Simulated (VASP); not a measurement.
# CuTe in VASP: settings compared, part 2 of 2

VASP 6.6.1. Earlier steps stand in the parts before.

## (3) Band structure, PBE+D3(BJ), spin-orbit coupling, no magnetisation

INCAR

```
PREC = Accurate ; ENCUT = 520
EDIFF = 1E-6 ; ISMEAR = 0
SIGMA = 0.03 ; LREAL = F
LASPH = T ; NELM = 80
ALGO = Fast ; ISIF = 2
LWAVE = F ; LCHARG = F
MAGMOM = 0 0 0 0 0 0 0 0 0 0 0 0 ; LORBIT = 11
LSORBIT = T ; GGA_COMPAT = F
LMAXMIX = 4 ; LDIPOL = T
IDIPOL = 3 ; DIPOL = 0.5 0.5 0.500
GGA = PE ; IVDW = 12
NBANDS = 50 ; LVHAR = T
LVACPOTAV = T ; KPAR = 2
```

KPOINTS

```
Automatic mesh
0
Gamma
  10 8 1
```

POSCAR

```
CuTe                                    
1.0
    3.2152372860      0.0000000000      0.0000000000
    0.0000000000      3.9213492898      0.0000000000
    0.0000000000      0.0000000000     21.8772744000
  Te              Cu            
     2     2
Direct
     0.0000000000000000    0.0000000000000000    0.4107823971829189
     0.5000000000000000    0.5000000000000000    0.5892176028170811
     0.0000000000000000    0.5000000000000000    0.4882352618216894
     0.5000000000000000    0.0000000000000000    0.5117647381783106
```

KPOINTS_OPT

```
explicit points
76
Reciprocal
 0.0000000000  0.0000000000  0.0000000000 1
 0.0714285700  0.0000000000  0.0000000000 1
 0.1428571400  0.0000000000  0.0000000000 1
 0.2142857100  0.0000000000  0.0000000000 1
 0.2857142900  0.0000000000  0.0000000000 1
 0.3571428600  0.0000000000  0.0000000000 1
 0.4285714300  0.0000000000  0.0000000000 1
 0.5000000000  0.0000000000  0.0000000000 1
 0.5000000000  0.0833333300  0.0000000000 1
 0.5000000000  0.1666666700  0.0000000000 1
 0.5000000000  0.2500000000  0.0000000000 1
 0.5000000000  0.3333333300  0.0000000000 1
 0.5000000000  0.4166666700  0.0000000000 1
 0.5000000000  0.5000000000  0.0000000000 1
 0.4375000000  0.5000000000  0.0000000000 1
 0.3750000000  0.5000000000  0.0000000000 1
 0.3125000000  0.5000000000  0.0000000000 1
 0.2500000000  0.5000000000  0.0000000000 1
 0.1875000000  0.5000000000  0.0000000000 1
 0.1250000000  0.5000000000  0.0000000000 1
 0.0625000000  0.5000000000  0.0000000000 1
 0.0000000000  0.5000000000  0.0000000000 1
 0.0000000000  0.4166666700  0.0000000000 1
 0.0000000000  0.3333333300  0.0000000000 1
 0.0000000000  0.2500000000  0.0000000000 1
 0.0000000000  0.1666666700  0.0000000000 1
 0.0000000000  0.0833333300  0.0000000000 1
 0.0000000000  0.0000000000  0.0000000000 1
 0.0416666700  0.0416666700  0.0000000000 1
 0.0833333300  0.0833333300  0.0000000000 1
 0.1250000000  0.1250000000  0.0000000000 1
 0.1666666700  0.1666666700  0.0000000000 1
 0.2083333300  0.2083333300  0.0000000000 1
 0.2500000000  0.2500000000  0.0000000000 1
 0.2916666700  0.2916666700  0.0000000000 1
 0.3333333300  0.3333333300  0.0000000000 1
 0.3750000000  0.3750000000  0.0000000000 1
 0.4166666700  0.4166666700  0.0000000000 1
 0.4583333300  0.4583333300  0.0000000000 1
 0.5000000000  0.5000000000  0.0000000000 1
 0.0000000000  0.0000000000  0.0000000000 1
 0.0060256100  0.0000000000  0.0000000000 1
-0.0060256100  0.0000000000  0.0000000000 1
 0.0175746800  0.0000000000  0.0000000000 1
-0.0175746800  0.0000000000  0.0000000000 1
 0.0000000000  0.0078151400  0.0000000000 1
 0.0000000000 -0.0078151400  0.0000000000 1
 0.0000000000  0.0227941700  0.0000000000 1
 0.0000000000 -0.0227941700  0.0000000000 1
 0.5000000000  0.0000000000  0.0000000000 1
 0.5060256100  0.0000000000  0.0000000000 1
 0.4939743900  0.0000000000  0.0000000000 1
 0.5175746800  0.0000000000  0.0000000000 1
 0.4824253200  0.0000000000  0.0000000000 1
 0.5000000000  0.0078151400  0.0000000000 1
 0.5000000000 -0.0078151400  0.0000000000 1
 0.5000000000  0.0227941700  0.0000000000 1
 0.5000000000 -0.0227941700  0.0000000000 1
 0.5000000000  0.5000000000  0.0000000000 1
 0.5060256100  0.5000000000  0.0000000000 1
 0.4939743900  0.5000000000  0.0000000000 1
 0.5175746800  0.5000000000  0.0000000000 1
 0.4824253200  0.5000000000  0.0000000000 1
 0.5000000000  0.5078151400  0.0000000000 1
 0.5000000000  0.4921848600  0.0000000000 1
 0.5000000000  0.5227941700  0.0000000000 1
 0.5000000000  0.4772058300  0.0000000000 1
 0.0000000000  0.5000000000  0.0000000000 1
 0.0060256100  0.5000000000  0.0000000000 1
-0.0060256100  0.5000000000  0.0000000000 1
 0.0175746800  0.5000000000  0.0000000000 1
-0.0175746800  0.5000000000  0.0000000000 1
 0.0000000000  0.5078151400  0.0000000000 1
 0.0000000000  0.4921848600  0.0000000000 1
 0.0000000000  0.5227941700  0.0000000000 1
 0.0000000000  0.4772058300  0.0000000000 1
```

Potentials or basis: VASP PAW PBE potentials, release 64 (Te, Cu).

Run with:

```console
cat potpaw_PBE.64/Te/POTCAR potpaw_PBE.64/Cu/POTCAR > POTCAR
mpirun -np 2 vasp_ncl > vasp.out
```

OUTCAR:

```text
PREC = Accurate
   ENCUT = 520
   EDIFF = 1E-6
   ISMEAR = 0
   LREAL = F
   LASPH = T
   NELM = 80
   ISIF = 2
   LORBIT = 11
   LSORBIT = T
   GGA = PE
   IVDW = 12
 IVDW          = 12

 ion  position               nearest neighbor table
   1  0.000  0.000  0.411-   3 2.59   3 2.59   4 2.73   4 2.73
   2  0.500  0.500  0.589-   4 2.59   4 2.59   3 2.73   3 2.73
   3  0.000  0.500  0.488-   4 2.59   4 2.59   4 2.59   4 2.59   1 2.59   1 2.59   2 2.73   2 2.73

   4  0.500  0.000  0.512-   3 2.59   3 2.59   3 2.59   3 2.59   2 2.59   2 2.59   1 2.73   1 2.73

  LATTYP: Found a simple orthorhombic cell.
 ALAT       =     3.2152372860
 B/A-ratio  =     1.2196142745
 C/A-ratio  =     6.8042487860

  Lattice vectors:

 A1 = (   3.2152372860,   0.0000000000,   0.0000000000)
 A2 = (   0.0000000000,   3.9213492898,   0.0000000000)
 A3 = (   0.0000000000,   0.0000000000,  21.8772744000)

Analysis of symmetry for initial positions (statically):
=====================================================================
 Subroutine PRICEL returns:
 Original cell was already a primitive cell.

 Routine SETGRP: Setting up the symmetry group for a
 simple orthorhombic supercell.

 Subroutine GETGRP returns: Found  8 space group operations
 (whereof  4 operations were pure point group operations)
 out of a pool of  8 trial point group operations.

The static configuration has the point symmetry C_2v.
 The point group associated with its full space group is D_2h.

Analysis of symmetry for dynamics (positions and initial velocities):
=====================================================================
 Subroutine PRICEL returns:
 Original cell was already a primitive cell.

 Routine SETGRP: Setting up the symmetry group for a
 simple orthorhombic supercell.

[... 1394 lines left out ...]
      0.00000      0.00000      8.98680         0.000000      0.000000     -0.011315
      1.60762      1.96067     12.89048         0.000000      0.000000      0.011315
      0.00000      1.96067     10.68126         0.000000      0.000000      0.004099
      1.60762      0.00000     11.19602         0.000000      0.000000     -0.004099
 -----------------------------------------------------------------------------------
    total drift:                                0.000000     -0.000000      0.000000

  FREE ENERGIE OF THE ION-ELECTRON SYSTEM (eV)
  ---------------------------------------------------
  free  energy   TOTEN  =       -15.6169353425 eV

  energy  without entropy=      -15.6154293527  energy(sigma->0) =      -15.61618235

 vacuum level on the upper side and lower side of the slab         3.557         3.557

 Spin-Orbit-Coupling matrix elements

 Ion:    1  E_soc:     -0.2152850
 l=   1
     0.0000000    -0.0361747    -0.0385077
    -0.0361747     0.0000000    -0.0325329
    -0.0385077    -0.0325329     0.0000000
 l=   2
     0.0000000    -0.0000208     0.0000000    -0.0000142    -0.0001281
    -0.0000208     0.0000000    -0.0000541    -0.0000176    -0.0000461
     0.0000000    -0.0000541     0.0000000    -0.0000894     0.0000000
    -0.0000142    -0.0000176    -0.0000894     0.0000000    -0.0000570
    -0.0001281    -0.0000461     0.0000000    -0.0000570     0.0000000
 l=   3
     0.0000000     0.0000000     0.0000000     0.0000000     0.0000000     0.0000000     0.0000000
     0.0000000     0.0000000     0.0000000     0.0000000     0.0000000     0.0000000     0.0000000
     0.0000000     0.0000000     0.0000000     0.0000000     0.0000000     0.0000000     0.0000000
     0.0000000     0.0000000     0.0000000     0.0000000     0.0000000     0.0000000     0.0000000
[... 49 lines left out ...]
 l=   2
     0.0000000    -0.0003312     0.0000000    -0.0001752    -0.0011506
    -0.0003312     0.0000000    -0.0005908     0.0001825    -0.0000429
     0.0000000    -0.0005908     0.0000000    -0.0007446     0.0000000
    -0.0001752     0.0001825    -0.0007446     0.0000000    -0.0002005
    -0.0011506    -0.0000429     0.0000000    -0.0002005     0.0000000
 l=   3
     0.0000000     0.0000000     0.0000000     0.0000000     0.0000000     0.0000000     0.0000000
     0.0000000     0.0000000     0.0000000     0.0000000     0.0000000     0.0000000     0.0000000
     0.0000000     0.0000000     0.0000000     0.0000000     0.0000000     0.0000000     0.0000000
     0.0000000     0.0000000     0.0000000     0.0000000     0.0000000     0.0000000     0.0000000
     0.0000000     0.0000000     0.0000000     0.0000000     0.0000000     0.0000000     0.0000000
     0.0000000     0.0000000     0.0000000     0.0000000     0.0000000     0.0000000     0.0000000
     0.0000000     0.0000000     0.0000000     0.0000000     0.0000000     0.0000000     0.0000000

 total charge

# of ion       s       p       d       tot
------------------------------------------
    1        1.398   1.893   0.053   3.344
    2        1.398   1.893   0.053   3.344
    3        0.399   0.371   9.218   9.989
    4        0.399   0.371   9.218   9.989
--------------------------------------------------
tot          3.594   4.529  18.542  26.664

 magnetization (x)

# of ion       s       p       d       tot
------------------------------------------
    1        0.000   0.000   0.000   0.000
    2        0.000   0.000   0.000   0.000
    3        0.000   0.000   0.000   0.000
    4        0.000   0.000   0.000   0.000
--------------------------------------------------
tot          0.000   0.000   0.000   0.000

 magnetization (y)

# of ion       s       p       d       tot
------------------------------------------
    1        0.000   0.000   0.000   0.000
    2        0.000   0.000   0.000   0.000
    3        0.000   0.000   0.000   0.000
    4        0.000   0.000   0.000   0.000
--------------------------------------------------
tot          0.000   0.000   0.000   0.000

 magnetization (z)

# of ion       s       p       d       tot
------------------------------------------
    1        0.000   0.000   0.000   0.000
    2        0.000   0.000   0.000   0.000
    3        0.000   0.000   0.000   0.000
    4        0.000   0.000   0.000   0.000
--------------------------------------------------
tot          0.000   0.000   0.000   0.000
```

OSZICAR:

```text
N       E                     dE             d eps       ncg     rms          rms(c)
DAV:   1     0.270190832775E+03    0.27019E+03   -0.11735E+04  3000   0.113E+03
DAV:   2     0.134244655996E+02   -0.25677E+03   -0.23853E+03  3298   0.274E+02
[... 44 lines left out ...]
DAV:  10    -0.484300340791E+04   -0.22944E-06     2310
       N       E                     dE             ncg
DAV:   1     0.143804573646E+05   -0.14593E+05     1600
DAV:   2     0.104514651251E+05   -0.39290E+04     1742
DAV:   3     0.100903561360E+05   -0.36111E+03     2008
DAV:   4     0.100665517446E+05   -0.23804E+02     2254
DAV:   5     0.100655999981E+05   -0.95175E+00     2320
DAV:   6     0.100655576434E+05   -0.42355E-01     2410
DAV:   7     0.100655569026E+05   -0.74077E-03     2366
DAV:   8     0.100655568672E+05   -0.35415E-04     2340
DAV:   9     0.100655568663E+05   -0.88391E-06     1544
```

stdout:

```text
POSCAR found type information on POSCAR TeCu
 POSCAR found :  2 types and       4 ions
 scaLAPACK will be used
 LDA part: xc-table for (Slater+PW92), standard interpolation
 POSCAR, INCAR and KPOINTS ok, starting setup
 FFT: planning ... GRIDC
 FFT: planning ... GRID_SOFT
 FFT: planning ... GRID
 WAVECAR not read
 entering main loop
 -----------------------------------------------------------------------------
|                                                                             |
|           W    W    AA    RRRRR   N    N  II  N    N   GGGG   !!!           |
|           W    W   A  A   R    R  NN   N  II  NN   N  G    G  !!!           |
|           W    W  A    A  R    R  N N  N  II  N N  N  G       !!!           |
|           W WW W  AAAAAA  RRRRR   N  N N  II  N  N N  G  GGG   !            |
|           WW  WW  A    A  R   R   N   NN  II  N   NN  G    G                |
|           W    W  A    A  R    R  N    N  II  N    N   GGGG   !!!           |
|                                                                             |
|     Did not find any points to average over, which means that no vacuum     |
|     field-free region was found. Please increase the size of  your cell     |
|     in the dimension of the dipole correction to obtain accurate            |
|     workfunction values.                                                    |
|                                                                             |
 -----------------------------------------------------------------------------

 Start KPOINTS_OPT (optional k-point list driver)
k-point batch [1-30\76]
k-point batch [31-60\76]
k-point batch [61-76\76]
```

Run time: 14 min. Hardware: 2 MPI ranks of AMD EPYC 9R45 (Zen 5), shared host; peak memory 1.3 GiB.

Results:

| Item | Value |
| --- | --- |
| Free energy | -15.6169 eV |
| Largest force | 0.011 eV/Å |
| Valence electrons inside the program's atomic spheres | Te 3.34; Cu 9.99 |
| Dispersion energy per atom | -0.358 eV |
| Work function of the upper face | 4.39 eV |
| Work function of the lower face | 4.39 eV |

Forces in eV/Å, atoms in the order of the input:
```
Te   0.000  0.000 -0.011
Te   0.000  0.000  0.011
Cu   0.000  0.000  0.004
Cu   0.000  0.000 -0.004
```

## (4) Band structure, r2SCAN

INCAR

```
PREC = Accurate ; ENCUT = 520
EDIFF = 1E-6 ; ISMEAR = 0
SIGMA = 0.03 ; LREAL = F
LASPH = T ; NELM = 120
ALGO = All ; ISIF = 2
LWAVE = F ; LCHARG = F
LMAXMIX = 4 ; LDIPOL = T
IDIPOL = 3 ; DIPOL = 0.5 0.5 0.500
METAGGA = R2SCAN ; LMIXTAU = T
NBANDS = 25 ; LVHAR = T
LVACPOTAV = T ; AMIN = 0.01
KPAR = 2
```

KPOINTS is that of step 3.

POSCAR is that of step 3.

KPOINTS_OPT is that of step 3.

Run with:

```console
cat potpaw_PBE.64/Te/POTCAR potpaw_PBE.64/Cu/POTCAR > POTCAR
mpirun -np 2 vasp_std > vasp.out
```

Run time: 10 min. Hardware: 2 MPI ranks of AMD EPYC 9R45 (Zen 5), shared host; peak memory 0.67 GiB.

Results (log left out):

| Quantity | Value |
| --- | --- |
| Free energy | -72.7149 eV |
| Largest force | 0.151 eV/Å |
| Band gap along the path | none (metal or under the smearing width) |
| Work function of the upper face | 4.59 eV |
| Work function of the lower face | 4.59 eV |

Forces on the atoms (eV/Å):
```
Te   0.000  0.000  0.151
Te   0.000  0.000 -0.151
Cu   0.000  0.000  0.018
Cu   0.000  0.000 -0.018
```

Levels at points of the mesh, in eV from the Fermi level:
| k point | band 13 | band 14 | band 15 | band 16 | band 17 | band 18 | band 19 | band 20 | band 21 | band 22 |
| --- | --- | --- | --- | --- | --- | --- | --- | --- | --- | --- |
| (0.00, 0.00, 0.00) | -1.95 | -1.86 | -1.82 | 0.21 | 1.68 | 2.57 | 2.87 | 3.50 | 4.52 | 4.57 |
| (0.50, 0.00, 0.00) | -2.46 | -2.46 | -1.18 | -1.18 | 0.77 | 0.77 | 2.46 | 2.46 | 6.22 | 6.22 |
| (0.00, 0.50, 0.00) | -2.51 | -2.51 | -1.98 | -1.98 | 2.73 | 2.73 | 2.88 | 2.88 | 6.04 | 6.04 |
| (0.50, 0.50, 0.00) | -2.36 | -2.36 | -1.87 | -1.87 | -1.59 | -1.59 | 3.21 | 3.21 | 3.45 | 3.45 |

Caveat: the PAW data sets were made with another functional, which shifts forces and pressure a little; spin-orbit coupling is left out, which moves the levels of the heavy elements.

## (5) Summary

| level | spin | further INCAR settings | largest force (eV/Å) | work function (eV) |
| --- | --- | --- | --- | --- |
| PBE+D3(BJ) | off | ALGO = Fast; EDIFF = 1e-06; NBANDS = 25 | - | 4.46 |
| PBE+D3(BJ) | SOC, no magnetisation | ALGO = Fast; EDIFF = 1e-06; NBANDS = 50 | 0.01 | 4.39 |
| r2SCAN | off | ALGO = All; EDIFF = 1e-06; NBANDS = 25 | 0.15 | 4.59 |

Alike in all rows: task band structure; potentials or basis VASP PAW PBE potentials, release 64 (Te, Cu); cell as given; k mesh 10 × 8 × 1; cutoff (eV) 520; smearing gaussian 0.03 eV.

Caveats: spin-orbit coupling is left out, which moves the levels of the heavy elements (some runs); the PAW data sets were made with another functional, which shifts forces and pressure a little (some runs).

Absolute energies hang on the potentials; compare differences alone.
